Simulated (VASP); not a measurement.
# AlBAs2: structure and properties in VASP

What structure does AlBAs2 take at this level, and what are its properties? The steps: rough relaxation of the start cell, relaxing cell and atoms (LAK), single point with fields (LAK), bands along the symmetry lines (LAK), density of states (LAK), vibrations at Γ (LAK) and bands along the symmetry lines (LAK), changed input. The cell is invented: it takes the structure of COD entry 9008833, BAs (space group 216 there), with some of its atoms replaced by other elements, volume scaled by an estimate. It may not be a known or stable phase. Left out of this account: 1 further run (core levels: core levels are not valid at this level).

Method: LAK; plane waves and PAW (As, Al, B); invented cell, in VASP 6.6.1.

Most raw output is cut from this account.

### 1. The structure

Before any relaxation, the start is as follows. It takes space group P-4m2 (No. 115, tetragonal). The conventional cell has a = 3.520 Å, b = 3.520 Å, c = 4.978 Å, α = 90.00°, β = 90.00°, γ = 90.00°. Nearest to As lie 2 B at 2.16 Å and 2 Al at 2.16 Å. Al has 4 As at 2.16 Å nearest. B has 4 As at 2.16 Å nearest. It derives from BAs. it takes the structure of COD entry 9008833, BAs (space group 216 there), with some of its atoms replaced by other elements, volume scaled by an estimate. Farther neighbours are not listed.

Structure file:

```cif
data_structure
_symmetry_space_group_name_H-M 'P 1'
_symmetry_Int_Tables_number 1
_cell_length_a 3.5203
_cell_length_b 3.5203
_cell_length_c 4.9784
_cell_angle_alpha 90.000
_cell_angle_beta 90.000
_cell_angle_gamma 90.000
_cell_volume 61.70
loop_
_atom_site_label
_atom_site_type_symbol
_atom_site_fract_x
_atom_site_fract_y
_atom_site_fract_z
_atom_site_occupancy
As1 As 0.00000 0.50000 0.25000 1
As2 As 0.50000 0.00000 0.75000 1
Al3 Al 0.00000 0.00000 0.00000 1
B4 B 0.50000 0.50000 0.50000 1
```

### 2. Rough relaxation of the start cell

The start is only an estimate, so a cheap relaxation brings it near a minimum before any careful run. LAK is a meta-GGA built to open gaps without exact exchange.

Input file INCAR:

```
SYSTEM = AlBAs2
PREC = Normal
ENCUT = 420
EDIFF = 1E-05
NELM = 60
ISMEAR = -1
SIGMA = 0.05
LREAL = .FALSE.
ALGO = Normal
METAGGA = LAK
LASPH = .TRUE.
NBANDS = 14
LORBIT = 11
LWAVE = .FALSE.
LCHARG = .FALSE.
KPAR = 2
IBRION = 2
NSW = 40
ISIF = 3
EDIFFG = -0.04
```

Input file POSCAR:

```
AlBAs2
1.0
    3.5202920000      0.0000000000      0.0000000000
    0.0000000000      3.5202920000      0.0000000000
    0.0000000000      0.0000000000      4.9784450000
As Al B
2 1 1
Direct
    0.0000000000      0.5000000000      0.2500000000
    0.5000000000      0.0000000000      0.7500000000
    0.0000000000      0.0000000000      0.0000000000
    0.5000000000      0.5000000000      0.5000000000
```

Input file KPOINTS:

```
Automatic mesh
0
Gamma
5 5 4
0 0 0
```

Potentials, in the order of the species: As, Al and B (PBE family, release 64).

On the command line:

```sh
$ mpirun -np 2 vasp_std
```

Elapsed: 2.1 min, on 2 MPI ranks of AMD EPYC 7R43, shared host; peak memory 0.21 GiB; 4.2 min of CPU time.

The gap is read on the k-mesh alone, so it is an upper bound where the band edges lie off the mesh. This relaxation is a rough one on cheap settings, only to bring the start near its minimum. The PAW data sets were made with PBE, which is usual practice but a small mismatch for other functionals. After so large a change of volume the plane waves of the start cell no longer fit, so the final stress carries a basis-set error. The run keeps the 8 symmetry operations of its start, so it cannot find a distortion of lower symmetry.

The steps of the relaxation:

```
step  energy less that of the first step (eV)  largest force (eV/Å)  pressure (GPa)  volume (Å³)
   1                                   0.0000                5.4221           33.14        61.70
   2                                  -0.7778                1.4192          -13.44        94.79
   3                                  -1.9611                0.4350           -2.54        77.29
   4                                  -1.9650                0.5490           -1.78        76.64
   5                                  -1.9653                0.6103           -1.37        76.31
   6                                  -2.0163                0.1730           -0.16        74.98
   7                                  -2.0235                0.0669            0.53        74.30
   8                                  -2.0262                0.0377           -0.24        74.85
```

```
conventional cell, symmetrised  before  after   change
                         a (Å)   3.520  3.709   +5.4 %
                         b (Å)   3.520  3.709   +5.4 %
                         c (Å)   4.978  5.441   +9.3 %
              volume (Å³/atom)   15.42  18.71  +21.3 %
```

The atoms that moved most (Å, as changes of fractional coordinates times the final cell):

```
atom     dx     dy      dz  length
 As1  0.000  0.000   0.198   0.198
 As2  0.000  0.000  -0.198   0.198
```

Final coordinates:

```
As Al B
1.0
     3.70907    0.00000    0.00000
     0.00000    3.70907    0.00000
     0.00000    0.00000    5.44073
As Al B
2 1 1
Cartesian
  0.0000 1.8545 1.5578
  1.8545 0.0000 3.8829
  0.0000 0.0000 0.0000
  1.8545 1.8545 2.7204
```

A gap read on the k-mesh alone can miss the band edges.

This step gave:

```
electrons                       : 16
bands                           : 14
irreducible k-points            : 18
symmetry operations             : 8
free energy (TOTEN)             : 15.91 eV
Fermi energy                    : 5.516 eV
pressure                        : -0.2417 GPa
metallic                        : no
valence top at k                : 0, 0, 0
conduction bottom at k          : 0, 0, 0
least direct gap at k           : 0, 0, 0
SCF cycles over all ionic steps : 55
gap on the k-mesh               : 1.249 eV
least direct gap on the k-mesh  : 1.249 eV
```

It ends with a largest force of 0.038 eV/Å and a pressure of -0.24 GPa.

### 3. Relaxing cell and atoms (LAK)

Properties are meant for the cell that this level of theory prefers, so cell and atoms are relaxed first (ISIF = 3) until forces and stress are small; EDIFFG sets the threshold.

Input file INCAR:

```
SYSTEM = AlBAs2
PREC = Accurate
ENCUT = 420
EDIFF = 1E-06
NELM = 100
ISMEAR = -1
SIGMA = 0.05
LREAL = .FALSE.
ALGO = Normal
METAGGA = LAK
LASPH = .TRUE.
NBANDS = 14
LORBIT = 11
LWAVE = .FALSE.
LCHARG = .FALSE.
KPAR = 2
IBRION = 2
NSW = 60
ISIF = 3
EDIFFG = -0.01
```

Input file POSCAR:

```
AlBAs2
1.0
    3.7090673400      0.0000000000      0.0000000000
    0.0000000000      3.7090673400      0.0000000000
    0.0000000000      0.0000000000      5.4407252730
As Al B
2 1 1
Direct
    0.0000000000      0.5000000000      0.2863279209
    0.5000000000      0.0000000000      0.7136720791
    0.0000000000      0.0000000000      0.0000000000
    0.5000000000      0.5000000000      0.5000000000
```

Input file KPOINTS:

```
Automatic mesh
0
Gamma
7 7 5
0 0 0
```

On the command line:

```sh
$ mpirun -np 2 vasp_std
```

Run time: 2.5 min. Hardware: 2 MPI ranks; peak memory 0.3 GiB.

Step by step:

```
step  energy less that of the first step (eV)  largest force (eV/Å)  pressure (GPa)  volume (Å³)
   1                                   0.0000                0.0447           -0.26        74.85
   2                                  -0.0005                0.0126            0.16        74.52
   3                                  -0.0005                0.0039            0.09        74.57
   4                                  -0.0006                0.0080           -0.01        74.64
```

```
conventional cell, symmetrised  before  after  change
                         a (Å)   3.709  3.701  -0.2 %
                         b (Å)   3.709  3.701  -0.2 %
                         c (Å)   5.441  5.450  +0.2 %
              volume (Å³/atom)   18.71  18.66  -0.3 %
```

The relaxed structure:

```xyz
4
Lattice="3.7006 0.0000 0.0000 0.0000 3.7006 0.0000 0.0000 0.0000 5.4505" Properties=species:S:1:pos:R:3 pbc="T T T"
As    0.0000    1.8503    1.5587
As    1.8503    0.0000    3.8918
Al    0.0000    0.0000    0.0000
B     1.8503    1.8503    2.7252
```

This step gave:

| Item | Value |
| --- | --- |
| irreducible k-points | 30 |
| free energy (TOTEN) | 15.88 eV |
| Fermi energy | 5.560 eV |
| pressure | -0.007986 GPa |
| SCF cycles over all ionic steps | 28 |
| gap on the k-mesh | 1.264 eV |
| least direct gap on the k-mesh | 1.264 eV |

It ends with a largest force of 0.008 eV/Å and a pressure of -0.01 GPa.

### 4. Single point with fields (LAK)

The relaxed cell gets a fresh self-consistent run, on a basis set for its own volume, to fix the density and to check the remaining stress.

Edit INCAR of step 3 so:

```diff
@@ -14,7 +14,5 @@
 LWAVE = .FALSE.
-LCHARG = .FALSE.
-KPAR = 2
-IBRION = 2
-NSW = 60
-ISIF = 3
-EDIFFG = -0.01
+LCHARG = .TRUE.
+ISIF = 2
+LELF = .TRUE.
+LVHAR = .TRUE.
```

Input file POSCAR:

```
AlBAs2
1.0
    3.7005641217      0.0000000000      0.0000000000
    0.0000000000      3.7005641217      0.0000000000
    0.0000000000      0.0000000000      5.4504905761
As Al B
2 1 1
Direct
    0.0000000000      0.5000000000      0.2859716471
    0.5000000000      0.0000000000      0.7140283529
    0.0000000000      0.0000000000      0.0000000000
    0.5000000000      0.5000000000      0.5000000000
```

KPOINTS is that of step 3.

On the command line:

```sh
$ mpirun -np 2 vasp_std
```

Run time: 64 s. Hardware: 2 MPI ranks; peak memory 0.24 GiB; 2.1 min of CPU time.

Numbers from this step:

```
SCF cycles : 14
pressure   : -0.009753 GPa
```

Valence electrons inside each PAW sphere by angular momentum. Sphere charges, by row:

```
atom  s (e)  p (e)  d (e)  tot (e)
 As1  1.146  1.657  0.049    2.853
 As2  1.146  1.657  0.049    2.853
 Al3  0.422  0.434      0    0.856
  B4  0.652  0.975      0    1.627
```

Valence density in the ac plane at fractional y = 0.000, with atoms of As and Al within 0.2 Å of it. It is the smooth field of the valence electrons, not physical close to the nuclei.

Ten even steps from '0' (-0.26 e/Å³) to '9' (0.69 e/Å³), each cell a mean:
```
33455555555543
34567777777654
45678998998765
45689976899765
45689842589754
34578720378654
33468743587543
33456777776433
33345677765333
33334455544333
33333334333333
33333333333333
33333333333333
33333222233333
44333322233334
44433322233344
44433332333444
44433333333444
33344333334433
23344444444433
```
Columns run along a (3.7 Å), rows up along c (5.5 Å). Atoms in or near the plane, at fractional coordinates: As at (0.50, 0.71), Al at (0.00, 0.00).

Electrostatic potential energy in the ac plane at fractional y = 0.000, with atoms of As and Al within 0.2 Å of it. With pseudopotentials it is smooth inside the atoms' cores, unlike the true potential.

Ten even steps from '0' (-70 eV) to '9' (2 eV), each cell a mean:
```
00378999998620
23689988898852
67888765688887
89987433357998
99985356436999
99985368536999
99986345336999
99997533358999
99999876789999
99999998999999
99999999999999
99999999999999
99999999999999
99999999999999
99999999999999
99999999999999
78899999999987
34789999999864
00478999998730
00278999998610
```
Columns run along a (3.7 Å; values clipped at the 3rd and 97th percentile), rows up along c (5.5 Å). Atoms in or near the plane, at fractional coordinates: As at (0.50, 0.71), Al at (0.00, 0.00).

ELF in the ac plane at fractional y = 0.000, with atoms of As and Al within 0.2 Å of it. It is the smooth field of the valence electrons, not physical close to the nuclei.

Ten even steps from '_' (0.00) to '@' (0.95), each cell a mean:
```
__::**%%@@%%####%%%%@@%%++..
..==%%@@@@@@%%%%%%@@@@@@%%--
--**@@@@@@@@%%%%%%@@@@@@@@++
==##@@@@@@@@##**%%@@@@@@%%**
==**%%@@@@%%++==**%%@@@@%%++
::==##%%%%##==--++##%%%%##--
..--**##%%##++++**##%%##++::
__..==**##############++--..
____..==**########**++--..__
______::--++******++--..____
________..::------::________
____________....____________
____________________________
......__________________....
--::::..______________..::--
====--::..__________..::--==
------::..__________..::----
............____............
______::----::::------..____
____..++****++==++****==..__
```
Columns run along a (3.7 Å), rows up along c (5.5 Å). Atoms in or near the plane, at fractional coordinates: As at (0.50, 0.71), Al at (0.00, 0.00).

In this run the pressure is -0.01 GPa, small enough to go on.

### 5. Bands along the symmetry lines (LAK)

The mesh alone shows little of the dispersion and can miss band extrema, so KPOINTS_OPT adds a path through the symmetry points after the self-consistent cycle.

Input file INCAR:

```
SYSTEM = AlBAs2
PREC = Accurate
ENCUT = 420
EDIFF = 1E-06
NELM = 100
ISMEAR = -1
SIGMA = 0.05
LREAL = .FALSE.
ALGO = Normal
METAGGA = LAK
LASPH = .TRUE.
NBANDS = 22
LORBIT = 11
LWAVE = .FALSE.
LCHARG = .FALSE.
KPAR = 2
```

POSCAR is that of step 4.

KPOINTS is that of step 4.

Input file KPOINTS_OPT:

```
Line mode
16
Line-mode
Reciprocal
  0.00000000   0.00000000   0.00000000 GAMMA
  0.00000000   0.50000000   0.00000000 X

  0.00000000   0.50000000   0.00000000 X
  0.50000000   0.50000000   0.00000000 M

  0.50000000   0.50000000   0.00000000 M
  0.00000000   0.00000000   0.00000000 GAMMA

  0.00000000   0.00000000   0.00000000 GAMMA
  0.00000000   0.00000000   0.50000000 Z

  0.00000000   0.00000000   0.50000000 Z
  0.00000000   0.50000000   0.50000000 R

  0.00000000   0.50000000   0.50000000 R
  0.50000000   0.50000000   0.50000000 A

  0.50000000   0.50000000   0.50000000 A
  0.00000000   0.00000000   0.50000000 Z

  0.00000000   0.50000000   0.00000000 X
  0.00000000   0.50000000   0.50000000 R

  0.50000000   0.50000000   0.00000000 M
  0.50000000   0.50000000   0.50000000 A
```

On the command line:

```sh
$ mpirun -np 2 vasp_std
```

It took 3.8 min on 2 MPI ranks; peak memory 0.34 GiB; 7.6 min of CPU time.

Spin-orbit coupling is off here; it would split degenerate levels, and it lifts a valence top of As p states by about 0.1 eV.

This step gave:

- SCF cycles: 13
- bands: 22
- pressure: -0.008810 GPa
- least gap on mesh and path: 1.200 eV
- least direct gap on mesh and path: 1.264 eV
- conduction bottom at k: 0, 0.5, 0.5

Electronic bands along the path, in eV, zero at the valence-band top; v1 is the highest filled band, c1 the lowest empty one:

```
          point     v4     v3     v2     v1    c1    c2    c3    c4
              Γ  -3.55  -0.44   0.00   0.00  1.26  1.41  3.70  3.70
0.47 of the way  -3.18  -2.73  -1.71  -0.21  1.75  3.77  4.19  4.29
              X  -4.67  -3.82  -2.51  -0.76  2.55  4.30  4.85  5.50
0.47 of the way  -4.28  -3.79  -3.60  -2.39  2.39  3.45  4.03  4.25
              M  -3.83  -3.56  -3.56  -2.98  1.62  1.62  1.76  2.16
0.47 of the way  -4.46  -3.91  -2.49  -2.11  1.94  3.68  4.90  5.70
              Γ  -3.55  -0.44   0.00   0.00  1.26  1.41  3.70  3.70
0.47 of the way  -3.41  -1.80  -0.52  -0.52  1.39  1.98  3.52  4.56
              Z  -3.20  -3.20  -1.09  -1.09  1.70  2.02  4.19  4.91
0.47 of the way  -2.91  -2.55  -1.98  -0.89  2.19  3.74  4.17  4.87
              R  -2.45  -1.78  -1.78  -0.68  1.20  3.05  4.01  4.59
0.47 of the way  -4.31  -3.00  -2.50  -2.43  2.91  3.90  4.13  4.55
              A  -4.47  -4.44  -4.16  -4.16  4.72  4.72  4.73  5.75
0.47 of the way  -4.24  -3.93  -2.12  -1.56  3.02  3.12  5.44  5.66
              Z  -3.20  -3.20  -1.09  -1.09  1.70  2.02  4.19  4.91
      jump to X  -4.67  -3.82  -2.51  -0.76  2.55  4.30  4.85  5.50
0.53 of the way  -2.86  -2.77  -2.48  -0.72  2.02  4.17  4.17  4.66
              R  -2.45  -1.78  -1.78  -0.68  1.20  3.05  4.01  4.59
      jump to M  -3.83  -3.56  -3.56  -2.98  1.62  1.62  1.76  2.16
0.47 of the way  -4.13  -3.85  -3.85  -3.61  2.58  2.58  2.66  3.31
              A  -4.47  -4.44  -4.16  -4.16  4.72  4.72  4.73  5.75
```

Of the projections kept (As, Al, B), the largest for each band there; the rest of the weight can lie on other orbitals:

```
point       v4       v3       v2       v1       c1       c2       c3       c4
    Γ  As 0.61  As 0.77  As 0.85  As 0.85   B 0.54  As 0.50  As 0.38  As 0.38
    X  As 0.63  As 0.63  As 0.57  As 0.85   B 0.52  As 0.53  As 0.50  As 0.57
    M  As 0.59  As 0.66  As 0.66  As 0.76  As 0.54  As 0.54  As 0.53  Al 0.58
    Γ  As 0.61  As 0.77  As 0.85  As 0.85   B 0.54  As 0.50  As 0.38  As 0.38
    Z  As 0.59  As 0.59  As 0.80  As 0.80   B 0.62  As 0.50  As 0.60  As 0.67
    R  As 0.57  As 0.72  As 0.66  As 0.86   B 0.49  As 0.50  As 0.52  As 0.61
```

The path lowers the gap by 0.06 eV against the mesh alone, so a band edge lies off the mesh.

### 6. Density of states (LAK)

A density of states needs more k-points than a total energy; ISMEAR = -5 takes tetrahedra, and LORBIT projects the states on the PAW spheres. The mesh is finer than in the run before.

Edit INCAR of step 5 so:

```diff
@@ -5,3 +5,3 @@
 NELM = 100
-ISMEAR = -1
+ISMEAR = -5
 SIGMA = 0.05
@@ -16 +16,2 @@
 KPAR = 2
+NEDOS = 2001
```

POSCAR is that of step 5.

Input file KPOINTS:

```
Automatic mesh
0
Gamma
11 11 7
0 0 0
```

On the command line:

```sh
$ mpirun -np 2 vasp_std
```

It took 3.3 min on 2 MPI ranks; peak memory 0.39 GiB.

Numbers from this step:

- irreducible k-points: 84
- free energy (TOTEN): 15.87 eV
- Fermi energy: 4.923 eV
- pressure: -0.01324 GPa
- conduction bottom at k: 0, 0, 0

[end of part 1 of 2]

[Lines on the potential files, build, host, timing and source positions are cut from VASP's logs without a mark.]

[Logs are printed without paths, hosts, clocks, repeated set-up lines and the standing remarks that a program may print on its own settings, such as how far it seeks lower states.]

[Hosts, paths, dates, database ids (printed as entryN), source tags and the programs' standing remarks are cut or masked in the printed files.]

[A measured line is paired with the nearest computed mode of its activity, which favours agreement.]

[In band tables of VASP the shares of atoms and orbitals are scaled to a sum of 1 inside the atoms' spheres.]
